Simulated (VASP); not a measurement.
# ZnSe (C2) in VASP: relaxation of cell and atoms with PBE+D3(BJ)

Aim: the relaxation of cell and atoms of ZnSe with PBE+D3(BJ).

Everything below comes from runs of VASP 6.6.1. Logs are shortened: lines on timing, memory, paths and dates and some standing lists are left out, and cuts for length are marked.

## (1) The cell of the first run

The typed cell holds 6 atoms: a = 3.955 Å, b = 3.955 Å, c = 9.030 Å, α = 89.99°, β = 90.00°, γ = 120.00°.

## (2) Relaxation of cell and atoms, PBE+D3(BJ)

Contents of INCAR:

```
PREC     = Accurate       # precision mode
ENCUT    = 600            # plane-wave cutoff, eV
EDIFF    = 1E-6           # SCF threshold, eV
ISMEAR   = 0              # smearing method
SIGMA    = 0.02           # smearing width, eV
LREAL    = F              # projectors in reciprocal space
LASPH    = T              # aspherical terms in the spheres
NELM     = 80             # most SCF steps
ALGO     = Normal         # electronic algorithm
ISIF     = 3              # what is computed and relaxed
LWAVE    = F              # write WAVECAR
LCHARG   = F              # write CHGCAR
GGA      = PE             # functional
IVDW     = 12             # dispersion correction
IBRION   = 2              # ionic algorithm
NSW      = 90             # ionic steps
EDIFFG   = -0.025         # ionic threshold
LUSENCCL = F
```

Contents of KPOINTS:

```
regular mesh
0
Gamma
  8 8 4
```

Contents of POSCAR:

```
ZnSe
1.0
    3.9548984323      0.0000000000      0.0000000000
   -1.9774492162      3.4241831717      0.0642417043
    0.0000000000     -0.1682646269      9.0281218581
Se Zn
3 3
Direct
    0.1592041756     -0.0147210932      0.1596947359
    0.1593200863      0.4852491532      0.8263736685
    0.6593498399      0.4853086604      0.4930158034
    0.1592535352     -0.0147210932      0.6596947359
    0.1593740014      0.4853178263      0.3263689846
    0.6593350819      0.4852399872      0.9930204873
```

Potentials or basis: VASP PAW PBE potentials, release 64 (Se, Zn).

Started as:

```
cat potpaw_PBE.64/Se/POTCAR potpaw_PBE.64/Zn/POTCAR > POTCAR
mpirun -np 1 vasp_std > vasp.out
```

OUTCAR:

```text
PREC = Accurate
   ENCUT = 600
   EDIFF = 1E-6
   ISMEAR = 0
   LREAL = F
   LASPH = T
   NELM = 80
   ISIF = 3
   GGA = PE
   IVDW = 12
   IBRION = 2
   NSW = 90
   EDIFFG = -0.025
 IVDW          = 12

 ion  position               nearest neighbor table
   1  0.159  0.985  0.160-   6 2.48   5 2.48   6 2.48   5 2.48
   2  0.159  0.485  0.826-   6 2.48   4 2.48   6 2.48   4 2.49
   3  0.659  0.485  0.493-   5 2.48   4 2.48   5 2.48   4 2.49
   4  0.159  0.985  0.660-   3 2.48   2 2.48   3 2.49   2 2.49
   5  0.159  0.485  0.326-   3 2.48   1 2.48   3 2.48   1 2.48
   6  0.659  0.485  0.993-   2 2.48   1 2.48   2 2.48   1 2.48

  LATTYP: Found a base centered monoclinic cell.
 ALAT       =     6.8495714873
 B/A-ratio  =     0.5773935551
 C/A-ratio  =     1.3182853530
 COS(beta)  =    -0.0001233003

  Lattice vectors:

 A1 = (  -1.9774492161,  -3.4241831717,  -0.0642417043)
 A2 = (   1.9774492162,  -3.4241831717,  -0.0642417043)
 A3 = (   0.0000000000,  -0.1682646269,   9.0281218581)

Analysis of symmetry for initial positions (statically):
=====================================================================
 Subroutine PRICEL returns:
 Original cell was already a primitive cell.

 Routine SETGRP: Setting up the symmetry group for a
 base centered monoclinic supercell.

 Subroutine GETGRP returns: Found  2 space group operations
 (whereof  1 operations were pure point group operations)
 out of a pool of  4 trial point group operations.

The static configuration has the point symmetry C_1 .
 The point group associated with its full space group is C_2 .

Analysis of symmetry for dynamics (positions and initial velocities):
=====================================================================
 Subroutine PRICEL returns:
 Original cell was already a primitive cell.

 Routine SETGRP: Setting up the symmetry group for a
 base centered monoclinic supercell.

 Subroutine GETGRP returns: Found  2 space group operations
 (whereof  1 operations were pure point group operations)
 out of a pool of  4 trial point group operations.

The dynamic configuration has the point symmetry C_1 .
 The point group associated with its full space group is C_2 .

 Subroutine INISYM returns: Found  2 space group operations
 (whereof  1 operations are pure point group operations),
 and found     1 'primitive' translations

----------------------------------------------------------------------------------------

                                     Primitive cell

  volume of cell :     122.3043

  direct lattice vectors                    reciprocal lattice vectors
     3.954898432  0.000000000  0.000000000     0.252850994  0.145969185  0.002720549
    -1.977449216  3.424183172  0.064241704    -0.000000000  0.291938370  0.005441099
     0.000000000 -0.168264627  9.028121858     0.000000000 -0.002077355  0.110726292

  length of vectors
     3.954898432  3.954676067  9.029689766     0.291972652  0.291989071  0.110745777

  position of ions in fractional coordinates (direct lattice)
     0.159204176  0.985278907  0.159694736
     0.159320086  0.485249153  0.826373668
     0.659349840  0.485308660  0.493015803
     0.159253535  0.985278907  0.659694736
     0.159374001  0.485317826  0.326368985
     0.659335082  0.485239987  0.993020487

  ion indices of the primitive-cell ions
   primitive index   ion index
                 1           1
                 2           2
                 3           3
                 4           4
                 5           5
                 6           6

----------------------------------------------------------------------------------------

 KPOINTS: regular mesh

Automatic generation of k-mesh.
 Grid dimensions read from file:
 generate k-points for:    8    8    4

 Generating k-lattice:

  Cartesian coordinates                     Fractional coordinates (reciprocal lattice)
     0.031606374  0.018246148  0.000340069     0.125000000  0.000000000  0.000000000
    -0.000000000  0.036492296  0.000680137     0.000000000  0.125000000 -0.000000000
     0.000000000 -0.000519339  0.027681573     0.000000000 -0.000000000  0.250000000

  Length of vectors
     0.036496582  0.036498634  0.027686444

  Shift w.r.t. Gamma in fractional coordinates (k-lattice)
     0.000000000  0.000000000  0.000000000

 Subroutine IBZKPT returns following result:
 ===========================================

 Found     78 irreducible k-points:

 Following reciprocal coordinates:
            Coordinates               Weight
  0.000000  0.000000  0.000000      1.000000
  0.125000  0.000000  0.000000      4.000000
  0.250000  0.000000  0.000000      4.000000
  0.375000  0.000000  0.000000      4.000000
  0.500000  0.000000  0.000000      2.000000
  0.000000  0.125000  0.000000      2.000000
[... 16 lines left out ...]
  0.125000  0.000000  0.250000      4.000000
  0.250000  0.000000  0.250000      4.000000
 [... further k-points ...]
   k-points           NKPTS =     78   k-points in BZ     NKDIM =     78   number of bands    NBANDS=     32
   number of dos      NEDOS =    301   number of ions     NIONS =      6
   total plane-waves  NPLWV =  73728
   dimension x,y,z NGX =    32 NGY =   32 NGZ =   72
   dimension x,y,z NGXF=    64 NGYF=   64 NGZF=  144
   ions per type =               3   3
   NGX,Y,Z   is equivalent  to a cutoff of  13.45, 13.45, 13.26 a.u.
   NGXF,Y,Z  is equivalent  to a cutoff of  26.90, 26.90, 26.51 a.u.
 SYSTEM =  unknown system
   PREC   = accura    normal or accurate (medium, high low for compatibility)
   ISTART =      0    job   : 0-new  1-cont  2-samecut
   ICHARG =      2    charge: 1-file 2-atom 10-const
   ISPIN  =      1    spin polarized calculation?
   LNONCOLLINEAR =      F non collinear calculations
   LSORBIT =      F    spin-orbit coupling
   LASPH  =      T    aspherical Exc in radial PAW
   ENCUT  =  600.0 eV  44.10 Ry    6.64 a.u.   7.90  7.90 18.03*2*pi/ulx,y,z
   NELM   =     80;   NELMIN=  2; NELMDL= -5     # of ELM steps
   EDIFF  = 0.1E-05   stopping-criterion for ELM
   LREAL  =      F    real-space projection
   EDIFFG = -.3E-01   stopping-criterion for IOM
   NSW    =     90    number of steps for IOM
   IBRION =      2    ionic relax: 0-MD 1-quasi-New 2-CG
   NFREE  =      1    steps in history (QN), initial steepest desc. (CG)
   ISIF   =      3    stress and relaxation
   ISYM   =      2    0-nonsym 1-usesym 2-fastsym
   POTIM  = 0.5000    time-step for ionic-motion
   TEBEG  =    0.0;   TEEND  =   0.0 temperature during run
   PSTRESS=    0.0 pullay stress
   NELECT =      54.0000    total number of electrons
   NUPDOWN=      -1.0000    fix difference up-down
   EMIN   =  10.00;   EMAX   =-10.00  energy-range for DOS
   EFERMI =   0.00;   METHOD = LEGACY
   ISMEAR =     0;   SIGMA  =   0.02  broadening in eV -4-tet -1-fermi 0-gaus
   EFERMI_NEDOS =   21; number of points for ismear=-14 and -15
   IALGO  =     38    algorithm
   IMIX   =      4    mixing-type and parameters
     AMIX     =   0.40;   BMIX     =  1.00
     AMIX_MAG =   1.60;   BMIX_MAG =  1.00
  volume/ion in A,a.u.               =      20.38       137.56
  Fermi-wavevector in a.u.,A,eV,Ry     =   1.246596  2.355724 21.143459  1.554000
  Thomas-Fermi vector in A             =   2.380766
   LORBIT       =      0    0 simple, 1 ext, 2 COOP (PROOUT), +10 PAW based schemes
   GGA     = PE    functional components
   LHFCALC =     F    Hartree Fock is set to
   AEXX    =    0.0000 exact exchange contribution
   IVDW    =    12    specifies the selected vdW correction
   LEPSILON=     F    determine dielectric tensor
   LRPA    =     F    only Hartree local field effects (RPA)
 conjugate gradient relaxation of ions
 non-spin polarized calculation
 Gauss-broadening in eV      SIGMA  =   0.02
  energy-cutoff  :      600.00
  volume of cell :      122.30
 maximum number of plane-waves:      4100
   NGX = 15   NGY = 15   NGZ = 37

--------------------------------------- Ionic step        1  -------------------------------------------

 number of electron      54.0000009 magnetization

 Free energy of the ion-electron system (eV)
  ---------------------------------------------------
  ext. energy  EPLUGINS =         0.00000000
  ---------------------------------------------------
  free energy    TOTEN  =       -17.03212477 eV

  energy without entropy =      -17.03212477  energy(sigma->0) =      -17.03212477

------------------------ aborting loop because EDIFF is reached ----------------------------------------

 Edisp (eV)   -2.18113

 E8    (eV) :    -0.9144

  FORCE on cell =-STRESS in cart. coord.  units (eV):
  Direction    XX          YY          ZZ          XY          YZ          ZX
  --------------------------------------------------------------------------------------
  -------------------------------------------------------------------------------------
  Total       0.17938     0.18143     0.31162    -0.00000    -0.00378    -0.00000
  in kB       2.34990     2.37673     4.08222    -0.00000    -0.04954    -0.00000
  external pressure =        2.94 kB  Pullay stress =        0.00 kB
[... 69 lines left out ...]
  energy  without entropy=      -19.2134587879  energy(sigma->0) =      -19.21345879

--------------------------------------- Ionic step        3  -------------------------------------------

 number of electron      54.0000008 magnetization

 Free energy of the ion-electron system (eV)
  ---------------------------------------------------
  ext. energy  EPLUGINS =         0.00000000
  ---------------------------------------------------
  free energy    TOTEN  =       -17.03957605 eV

  energy without entropy =      -17.03957605  energy(sigma->0) =      -17.03957605

 E-fermi :   2.7514     XC(G=0): -10.0203

 val. band max:        2.6530627893   @ k =   0.0000   0.0000   0.5000
 cond. band min:       3.3229327257   @ k =   0.0000   0.0000   0.0000
 fundamental gap:      0.6698699364
 Fermi energy:         2.7513643667

 k-point     1 :       0.0000    0.0000    0.0000
  band No.  band energies     occupation
      1     -11.1244      2.00000
      2     -10.1775      2.00000
      3     -10.1772      2.00000
      4      -4.2596      2.00000
      5      -4.2596      2.00000
      6      -4.2468      2.00000
[... 829 lines left out ...]
     31       7.0440      0.00000
     32       7.7414      0.00000

 [... further k-points ...]

------------------------ aborting loop because EDIFF is reached ----------------------------------------

 Edisp (eV)   -2.17400

 E8    (eV) :    -0.9114

  FORCE on cell =-STRESS in cart. coord.  units (eV):
  Direction    XX          YY          ZZ          XY          YZ          ZX
  --------------------------------------------------------------------------------------
  -------------------------------------------------------------------------------------
  Total      -0.02895    -0.02667     0.05674     0.00000    -0.00289     0.00000
  in kB      -0.37804    -0.34824     0.74097     0.00000    -0.03779     0.00000
  external pressure =        0.00 kB  Pullay stress =        0.00 kB
[... 21 lines left out ...]
  FREE ENERGIE OF THE ION-ELECTRON SYSTEM (eV)
  ---------------------------------------------------
  free  energy   TOTEN  =       -19.2135725707 eV

  energy  without entropy=      -19.2135725707  energy(sigma->0) =      -19.21357257

 reached required accuracy - stopping structural energy minimisation
```

Wall time 10 min (1 × NVIDIA H100 80GB with 1 thread of Intel Xeon Platinum 8481C at 2.70GHz (Sapphire Rapids), shared host); peak memory 1.5 GiB.

What came out:

```yaml
Free_energy: -19.2136 eV
Relaxed_volume: 20.45 Å³/atom
Relaxed_cell: a = 3.958 Å, b = 3.958 Å, c = 9.043 Å, α = 89.99°, β = 90.00°, γ = 120.00°
Space_group_after_relaxing_to_0.1_Å: P6_422 (No. 181)
Energy_gained_by_relaxing: 0.1 meV/atom
Ionic_steps: 3
Pressure_after_relaxing: 0.0 GPa
Band_gap_on_the_k_mesh: 0.67 eV (least direct gap 0.71 eV)
Dispersion_energy_per_atom: -0.362 eV
```

The path:
```csv
step,energy change (eV),largest force (eV/Å),pressure (GPa),volume (Å³)
1,0.0000,0.0016,0.29,122.30
2,-0.0002,0.0009,-0.21,122.97
3,-0.0003,0.0011,0.00,122.70
```

Final structure:
```xyz
6
Lattice="3.9583 0.0000 0.0000 -1.9791 3.4271 0.0643 0.0000 -0.1686 9.0415" Properties=species:S:1:pos:R:3 pbc="T T T"
Se   -1.3198    3.3498    1.5072
Se   -0.3298    1.5237    7.5028
Se    1.6494    1.5801    4.4888
Zn   -1.3196    3.2655    6.0279
Zn   -0.3297    1.6082    2.9820
Zn    1.6495    1.4956    9.0096
```

Caveat: semilocal functionals underestimate gaps, and a narrow one can read as zero.
